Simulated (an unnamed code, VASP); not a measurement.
**Cross-check of CdO (Monteponite) between VASP and the unnamed code**

Aim: how closely do two programs agree when they are given the same cell, functional and k mesh? The cell comes out of the VASP series on this material, whose earlier steps may have relaxed, scaled or displaced it; both programs get it as it stands.

Program: the unnamed code. Level of theory: plane waves, with VASP 6.6.1 beside it; relaxation of cell and atoms at PBE. Results are calculated unless marked as measured.

## 1. Starting point

The structure is cubic, space group Fm-3m (No. 225). The conventional cell has a = 4.783 Å, b = 4.783 Å, c = 4.783 Å, α = 90.00°, β = 90.00°, γ = 90.00°. Nearest to Cd lie 6 O at 2.39 Å. Nearest to O lie 6 Cd at 2.39 Å. Farther neighbours and most contacts between anions are not listed.

## 2. VASP: relaxation of cell and atoms, PBE

The relaxed volume is the usual yardstick between codes: its relative difference is about their pressure difference at one cell divided by the bulk modulus.

Lines of VASP's logs that name or quote its potential files are left out.

Contents of INCAR:

```
SYSTEM = CdO
PREC = Accurate
ENCUT = 520
EDIFF = 1E-06
NELM = 100
ISMEAR = 0
SIGMA = 0.05
LREAL = .FALSE.
ALGO = Normal
GGA = PE
NBANDS = 15
LORBIT = 11
LWAVE = .FALSE.
LCHARG = .FALSE.
KPAR = 4
IBRION = 2
NSW = 50
ISIF = 3
EDIFFG = -0.006
```

Contents of POSCAR:

```
CdO
1.0
    0.0000000000      2.3912769136      2.3912769136
    2.3912769136      0.0000000000      2.3912769136
    2.3912769136      2.3912769136      0.0000000000
Cd O
1 1
Direct
    0.0000000000      0.0000000000      0.0000000000
    0.5000000000      0.5000000000      0.5000000000
```

Contents of KPOINTS:

```
Automatic mesh
0
Gamma
12 12 12
0 0 0
```

Potentials, in the order of the species: Cd and O (PBE family, release 64).

Run with:

```sh
$ mpirun -np 4 vasp_std
```

Numbers of over 12 decimals in the logs are rounded to 6 here.

Log:

```text
[banner, memory and clock lines left out]
running    4 mpi-ranks, on    1 nodes
 distrk:  each k-point on    1 cores,    4 groups
 distr:  one band on    1 cores,    1 groups

 POSCAR found type information on POSCAR CdO
 POSCAR found :  2 types and       2 ions
 LDA part: xc-table for (Slater+PW92), standard interpolation
 POSCAR, INCAR and KPOINTS ok, starting setup
 FFT: planning ... GRIDC
 FFT: planning ... GRID_SOFT
 FFT: planning ... GRID
 WAVECAR not read
 entering main loop
       N       E                     dE             d eps       ncg     rms          rms(c)
DAV:   1     0.111828595938E+03    0.11183E+03   -0.10555E+04  2288   0.122E+03
DAV:   2    -0.607463310163E+01   -0.11790E+03   -0.10753E+03  2440   0.296E+02
DAV:   3    -0.955613423757E+01   -0.34815E+01   -0.34721E+01  2545   0.559E+01
DAV:   4    -0.956518952711E+01   -0.90553E-02   -0.90551E-02  2720   0.275E+00
DAV:   5    -0.956521554307E+01   -0.26016E-04   -0.26016E-04  2685   0.133E-01    0.989E+00
DAV:   6    -0.781022527525E+01    0.17550E+01   -0.55043E+00  2885   0.405E+01    0.864E+00
DAV:   7    -0.774986775828E+01    0.60358E-01   -0.75127E-01  2279   0.855E+00    0.425E+00
DAV:   8    -0.773208660360E+01    0.17781E-01   -0.10605E-01  2230   0.300E+00    0.709E-01
DAV:   9    -0.772893093568E+01    0.31557E-02   -0.76520E-03  2538   0.897E-01    0.120E-01
DAV:  10    -0.772900631996E+01   -0.75384E-04   -0.10287E-03  2321   0.329E-01    0.439E-02
DAV:  11    -0.772905744710E+01   -0.51127E-04   -0.64475E-05  2580   0.753E-02    0.162E-02
DAV:  12    -0.772905352558E+01    0.39215E-05   -0.92543E-06  2384   0.290E-02    0.561E-03
DAV:  13    -0.772905343769E+01    0.87886E-07   -0.53761E-07  1724   0.940E-03
   1 F= -.77290534E+01 E0= -.77290092E+01  d E =-.772905E+01
 curvature:   0.00 expect dE= 0.000E+00 dE for cont linesearch  0.000E+00
 trial: gam= 0.00000 g(F)=  0.326E-61 g(S)=  0.278E-08 ort = 0.000E+00 (trialstep = 0.100E+01)
 search vector abs. value=  0.288E-08
 reached required accuracy - stopping structural energy minimisation
```

From OUTCAR (step 2):

```text
ion  position               nearest neighbor table
   1  0.000  0.000  0.000-   2 2.39   2 2.39   2 2.39   2 2.39   2 2.39   2 2.39
   2  0.500  0.500  0.500-   1 2.39   1 2.39   1 2.39   1 2.39   1 2.39   1 2.39

  LATTYP: Found a face centered cubic cell.
 ALAT       =     4.7825538272

 Subroutine GETGRP returns: Found 48 space group operations
 (whereof 48 operations were pure point group operations)

The static configuration has the point symmetry O_h .

 Found     72 irreducible k-points:

   k-points           NKPTS =     72   k-points in BZ     NKDIM =     72   number of bands    NBANDS=     15

   dimension x,y,z NGX =    28 NGY =   28 NGZ =   28
   dimension x,y,z NGXF=    56 NGYF=   56 NGZF=   56

   ENCUT  =  520.0 eV  38.22 Ry    6.18 a.u.   6.29  6.29  6.29*2*pi/ulx,y,z

   NELECT =      18.0000    total number of electrons

 k-points in reciprocal lattice and weights: Automatic mesh
   0.00000000  0.00000000  0.00000000       0.001
   0.08333333  0.00000000  0.00000000       0.005
   0.16666667  0.00000000  0.00000000       0.005
   0.25000000  0.00000000  0.00000000       0.005
   0.33333333  0.00000000  0.00000000       0.005
   0.41666667  0.00000000  0.00000000       0.005
   0.50000000  0.00000000  0.00000000       0.002
   0.08333333  0.08333333  0.00000000       0.003
   0.16666667  0.08333333  0.00000000       0.014
[...]
-0.33333333  0.50000000  0.16666667       0.007
  -0.25000000  0.50000000  0.25000000       0.003

 average (electrostatic) potential at core
       1 -38.1381       2 -72.3239

 E-fermi :   1.6066

 k-point     1 :       0.0000    0.0000    0.0000
  band No.  band energies     occupation
    ...
      6      -4.7913      2.00000
      7       0.4176      2.00000
      8       0.4176      2.00000
      9       0.4176      2.00000
     10       1.0292      2.00000
     11      16.4587      0.00000
     12      18.2226      0.00000
     13      18.2226      0.00000
     14      18.2226      0.00000
     15      18.9992      0.00000

 k-point     2 :       0.0833    0.0000    0.0000
  band No.  band energies     occupation
    ...
      5      -4.8327      2.00000
      6      -4.8327      2.00000
      7      -0.3299      2.00000
      8       0.4987      2.00000
      9       0.4987      2.00000
     10       1.8728      0.00000
     11      15.4008      0.00000
     12      17.5137      0.00000
     13      17.5137      0.00000
     14      17.6475      0.00000
    ...

 k-point     3 :       0.1667    0.0000    0.0000
  band No.  band energies     occupation
    ...
      5      -4.8693      2.00000
      6      -4.8693      2.00000
      7      -1.1397      2.00000
      8       0.7148      2.00000
      9       0.7148      2.00000
     10       2.9795      0.00000
     11      13.4349      0.00000
     12      16.3000      0.00000
     13      16.3000      0.00000
     14      17.6282      0.00000
    ...

  Total        0.0001962      0.0001962      0.0001962      0.0000000      0.0000000     -0.0000000
  in kB        0.0114916      0.0114916      0.0114916      0.0000000      0.0000000     -0.0000000
  external PRESSURE =       0.0114916 kB  Pullay stress =       0.0000000 kB

  energy-cutoff  :      520.00
  volume of cell :       27.35
      direct lattice vectors                 reciprocal lattice vectors
     0.000000000  2.391276914  2.391276914    -0.209093308  0.209093308  0.209093308
     2.391276914  0.000000000  2.391276914     0.209093308 -0.209093308  0.209093308
     2.391276914  2.391276914  0.000000000     0.209093308  0.209093308 -0.209093308

 POSITION                                       TOTAL-FORCE (eV/Angst)
 -----------------------------------------------------------------------------------
      0.00000      0.00000      0.00000         0.000000      0.000000     -0.000000
      2.39128      2.39128      2.39128        -0.000000     -0.000000      0.000000
 -----------------------------------------------------------------------------------
    total drift:                                0.000000      0.000000      0.000000

  FREE ENERGIE OF THE ION-ELECTRON SYSTEM (eV)
  ---------------------------------------------------
  free  energy   TOTEN  =        -7.7290534377 eV

  energy  without entropy=       -7.7289650017  energy(sigma->0) =       -7.72900922

 reached required accuracy - stopping structural energy minimisation

 total charge
# of ion       s       p       d       tot
------------------------------------------
    1        0.328   0.235   9.642  10.205
    2        1.574   3.335   0.000   4.909
--------------------------------------------------
tot          1.902   3.570   9.642  15.114

[... 3 further parts left out ...]
```

CONTCAR:

```
CdO
   1.00000000000000
     0.0000000000000000    2.3912769136000001    2.3912769136000001
     2.3912769136000001    0.0000000000000000    2.3912769136000001
     2.3912769136000001    2.3912769136000001    0.0000000000000000
  Cd              O
     1     1
Direct
     0.0000000000000000    0.0000000000000000    0.0000000000000000
     0.5000000000000000    0.5000000000000000    0.5000000000000000
```

## 3. The unnamed code: relaxation of cell and atoms, PBE

The unnamed code runs on its default PAW (the set named soft_2) files.

The same cell, functional, mesh and smearing now go to the unnamed code, which takes its cutoff from its data sets.

Contents of input.yaml:

```yaml
crystal:
  lattice:
    - [0.0, 2.3912769136, 2.3912769136]
    - [2.3912769136, 0.0, 2.3912769136]
    - [2.3912769136, 2.3912769136, 0.0]
  atoms:
    - { symbol: Cd, position: [0.0, 0.0, 0.0] }
    - { symbol: O, position: [0.5, 0.5, 0.5] }
hamiltonian:
  xc: pbe
  pseudopotentials: { kind: paw }
kpoints:
  mp_grid: { grid: [12, 12, 12] }
scf:
  occupations: { method: gaussian, width: 0.05 }
relax:
  f_tol: 0.01
  max_steps: 60
  cell: { stress_tol: 0.05 }
output:
  forces: true
  stress: true
  write_density: true
  write_potential: true
  elf: true
  volumetric_format: npy
```

Run with:

```sh
$ dft run input.yaml --threads 4 --pin off --max-ram 9216MiB --backend cpu --events-out ev --progress --plain --runs-dir out
```

Log:

```text
Engine: dft, x86_64-unknown-linux-gnu
Pseudopotentials: kind: paw
Pseudopotential: Cd, paw, valence charge 20, recommended cutoff 420 eV (normal), Cd.paw
Pseudopotential: O, paw, valence charge 6, recommended cutoff 420 eV (normal), O.paw
Functional definition: PBE
  parameter kappa = 0.804
  parameter beta = 0.066725
  exchange = pbe_x(kappa = kappa, mu = beta*pi^2/3)
  correlation = pbe_c(beta = beta)
Crystal: 2 atoms, lattice volume = 27.348 Å³
Basis set: ecut = 420 eV, 531 PW (Γ), exchange–correlation on 48×48×48 points (8 copies of the dense FFT grid, shifted against one another)
Bands: 17, of which v1, the nominal top of the filled ones, is band 13 counted from 1 (12 counted from 0)
Symmetry: 48 space group operations
Space group: Fm-3m (ITA 225), of the structure as read, at distance tolerance 3.0e-5 Å
k-points: 72 of 1728
Non-local potential: Cd, projectors of the file, l = 0: 3, l = 1: 2, l = 2: 2, l = 3: 1
Non-local potential: O, projectors of the file, l = 0: 2, l = 1: 2, l = 2: 1
PAW form: soft (Blöchl's): semilocal exchange-correlation on the pseudo side does not see the compensation charge
PAW one-centre angular grid: Cd, 590 points (default); XC on 64 Gauss nodes
PAW one-centre angular grid: O, 110 points (default); XC on 64 Gauss nodes
Initial density: superposition of atomic densities (neutral atoms: chi_scale 0, normalization atom), corrected by the library's trained network
Initial wavefunctions: pseudopotential atomic-orbital guess
Functional: x = pbe(κ = 0.804, μ = 0.219515), c = pbe(β = 0.066725)
SCF iter   1: F=—  HF=-8821.439214 eV  |F-HF|=—  |Δ(HF+E_count)|=         —  Δρ=1.03e-3  dr2=1.65e-4  ethr=1.77e-3  ⟨swp⟩=5.2  Hψ=5491  notcnv=0
preconditioner: auto → none  [insulator: Δε(μ)=0.324 eV  Ē_g=15.047 eV  σ=0.050 eV  W_gap=0.92  n_scr=14 (ndim 8)  ℏωp=30.1 eV  f_vac=0.003  D(μ)=0.07/eV (n_scr^D=0)  ε∞_Penn≈5.0]
SCF iter   2: F=—  HF=-8821.439639 eV  |F-HF|=—  |Δ(HF+E_count)|=   4.25e-4  Δρ=3.45e-4  dr2=6.51e-6  ethr=6.34e-7  ⟨swp⟩=2.1  Hψ=2736  notcnv=0
SCF iter   3: F=—  HF=-8821.439668 eV  |F-HF|=—  |Δ(HF+E_count)|=   2.94e-5  Δρ=1.67e-4  dr2=1.48e-6  ethr=2.50e-8  ⟨swp⟩=2.0  Hψ=1811  notcnv=0
SCF iter   4: F=—  HF=-8821.439678 eV  |F-HF|=—  |Δ(HF+E_count)|=   1.02e-5  Δρ=7.19e-5  dr2=2.69e-7  ethr=5.69e-9  ⟨swp⟩=2.0  Hψ=1873  notcnv=0
iter 5 did not close the SCF: its close was put off for the readings that it lacked (scf_convergence_deferred on its scf_iter line)
SCF iter   5: F=-8821.439680 eV  HF=-8821.439680 eV  |F-HF|=9.71e-8  |Δ(HF+E_count)|=   2.05e-6  Δρ=1.56e-5  dr2=1.31e-8  ethr=1.03e-9  ⟨swp⟩=2.0  Hψ=1873  notcnv=0
SCF iter   6: F=-8821.439680 eV  HF=-8821.439680 eV  |F-HF|=1.08e-9  |Δ(HF+E_count)|=   9.90e-8  Δρ=1.71e-6  dr2=1.70e-10  ethr=5.06e-11  ⟨swp⟩=4.0  Hψ=6196  notcnv=0
SCF 1 converged in 6 iterations: F = -8821.439680 eV  dr2 = 1.70e-10
  greatest PAW one-centre occupation: 1.000 electrons in one spin orbital (limit 2), on the Cd atom at site 0 (counted from 0), in its partial waves of l = 1
relax step   1: F+E_penalty+E_count = -8821.43968027 eV  Δ(F+E_penalty+E_count) = +0.000e0 eV  max|allowed force component| = 1.233e-29 eV/Å  Δτ_max = 0.0000 Å  P = -1.153 GPa  Ω = 27.348 Å³  (6 SCF iters, dr2 threshold 1.00e-7 eV, accepted)
[...]
relax step   2: F+E_penalty+E_count = -8821.44147906 eV  Δ(F+E_penalty+E_count) = -1.799e-3 eV  max|allowed force component| = 4.832e-30 eV/Å  Δτ_max = 0.0000 Å  P = +0.331 GPa  Ω = 27.032 Å³  energy of the carried Pulay correction = +9.749e-4 eV  (6 SCF iters, dr2 threshold 2.00e-7 eV, accepted)
[...]
relax step   3: F+E_penalty+E_count = -8821.44133328 eV  Δ(F+E_penalty+E_count) = +1.458e-4 eV  max|allowed force component| = 2.449e-30 eV/Å  Δτ_max = 0.0000 Å  P = -0.005 GPa  Ω = 27.102 Å³  energy of the carried Pulay correction = +7.584e-4 eV  (6 SCF iters, dr2 threshold 2.00e-7 eV, accepted)
[...]
relax step   4: F+E_penalty+E_count = -8821.44056507 eV  Δ(F+E_penalty+E_count) = +7.682e-4 eV  max|allowed force component| = 4.635e-30 eV/Å  Δτ_max = 0.0000 Å  P = -0.044 GPa  Ω = 27.102 Å³  stress off target by 4.36e-2 GPa  SCF on the basis re-selected at this cell (its energy is not comparable with the rows above)  (6 SCF iters)
basis re-selected at this cell: Δ(F+E_penalty+E_count) = +7.682e-4 eV, ΔP = -0.038 GPa vs the last step (what re-selecting the basis moved, of the pressure what is left beyond the Pulay correction that the steps carried, after the strain that the cell walked since its last selection, with what the two solves' SCF thresholds leave and, on support functions, any second-order correction that the steps lacked; it is no m [...]
SCF converged after 6 iterations
Free energy (F): -8821.440565 eV
Harris-Foulkes:  -8821.440565 eV  (|F-HF|=1.82e-12)
Internal energy: -8821.440478 eV  (E = F + TS)
E sigma→0 (E₀):  -8821.440521 eV
Entropy (-TS):   -0.000088 eV (-0.044 meV/atom)
Fermi energy:    11.886896 eV
--- Per-component energies (eV) ---
  E_band       = -371.999456
  E_kinetic    = 678.654774
  E_local      = -3114.544803  (includes V_loc(G=0)·N_el)
  E_nonlocal   = 83.724407
  E_hartree    = 1436.879684
  E_xc         = -249.864023
  E_vxc        = -314.943511  (∫ρ·V_xc dr)
  E_paw        = -4242.960048  (= ΣΔE_a)
  E_vpaw       = -578.652066  (= ΣTr[D̂ρ^β])
  E_aug_tail   = 0.002374  (compensation charges beyond the density's cutoff)
  E_ewald      = -3413.332843
  E_smearing   = -0.000088  (= −TS)
  E_closure    = 0.000000  (closes the sum)
  Σ components = -8821.440565   (vs F -8821.440565, Δ=0.00e0)
--- Forces (eV/Å), atoms counted from 1 ---
  atom   1  Cd    -0.00000000     0.00000000    -0.00000000
  atom   2  O      0.00000000     0.00000000    -0.00000000
  max |Σ_I F_I| component: 7.56e-30 eV/Å
--- Stress (GPa, compression-positive) ---
       -0.043645      -0.000000       0.000000
       -0.000000      -0.043645      -0.000000
        0.000000       0.000000      -0.043645
  P = ⅓ Tr σ = -0.0436 GPa (-0.436 kbar)
--- Band table (eV; the first three rows and the last of 72) ---
  k-point 0: bands = [... 9 lower, 5.4849, 10.6406, 10.6406, 10.6406, 11.3452, 26.3236, 28.5717, 28.5717]
  k-point 1: bands = [... 9 lower, 5.4420, 9.9161, 10.7259, 10.7259, 12.1689, 25.5074, 27.8137, 27.8639]
  k-point 2: bands = [... 9 lower, 5.4055, 9.1070, 10.9536, 10.9536, 13.2835, 23.6793, 26.6311, 26.6311]
  k-point 71: bands = [... 9 lower, 5.9977, 9.0507, 9.0507, 10.0587, 17.5928, 20.5881, 20.5881, 22.2985]
--- Relaxed structure (3 steps of the walk, 3 accepted, 1 SCFs on fresh bases) ---
  F+E_penalty+E_count = -8821.44056507 eV   max|allowed force component| = 4.635e-30 eV/Å   (the final SCF, on the basis selected at the relaxed cell)
  cell:  # Å, volume = 27.1021 Å³
    - [0, 2.384100, 2.384100]
    - [2.384100, 0, 2.384100]
    - [2.384100, 2.384100, 0]
  atoms:
    - { symbol: Cd, position: [0, 0, 0] }
    - { symbol: O, position: [0.5, 0.5, 0.5] }
```

Wall time 3.6 s (4 threads of Intel Xeon Platinum 8375C at 2.90GHz (Ice Lake), shared host); peak memory 0.51 GiB; 7.8 s of CPU time.

## 4. Differences

Known differences besides the PAW data sets themselves: both relaxations stop at a tolerance, which leaves soft axes loose, and VASP keeps its plane-wave basis; the data sets hold 26 valence electrons in the unnamed code (default PAW (the set named soft_2) files) and 18 in VASP; the cutoff is 420 eV in the unnamed code and 520 eV in VASP; VASP leaves aspherical gradient terms in its spheres out (LASPH is not set), the unnamed code keeps them; the unnamed code adds a Pulay correction to the stress that steers its cell, VASP none. Total energies have different zeros and are not compared.

The two programs side by side:

```csv
quantity,unnamed code,VASP,difference
volume (Å³),27.10,27.35,-0.90 %
"edge a after relaxation, in the typed setting (Å)",3.372,3.382,-0.30 %
```

The walks stopped with -0.04 GPa left in the unnamed code and 0.00 GPa in VASP; each walk ends within a tolerance, so the volume difference is uncertain by about these residues over the bulk modulus, most in soft cells.

## 5. Results

| Quantity | Value |
| --- | --- |
| difference in volume (relaxation of cell and atoms, PBE) | -0.90 % |

The difference in volume is -0.90 % (relaxation of cell and atoms, PBE), within the 1.2 % picked in this series as the mark of a large difference, as far as the stopping tolerances let one tell. Differences of this kind measure data sets and numerical settings, not the functional's error against experiment.

[Lines on the potential files, build, host, timing and source positions are cut from VASP's logs without a mark.]

[Logs are printed without paths, hosts, clocks, repeated set-up lines and the standing remarks that a program may print on its own settings, such as how far it seeks lower states.]

[Hosts, paths, dates, database ids (printed as entryN), source tags and the programs' standing remarks are cut or masked in the printed files.]
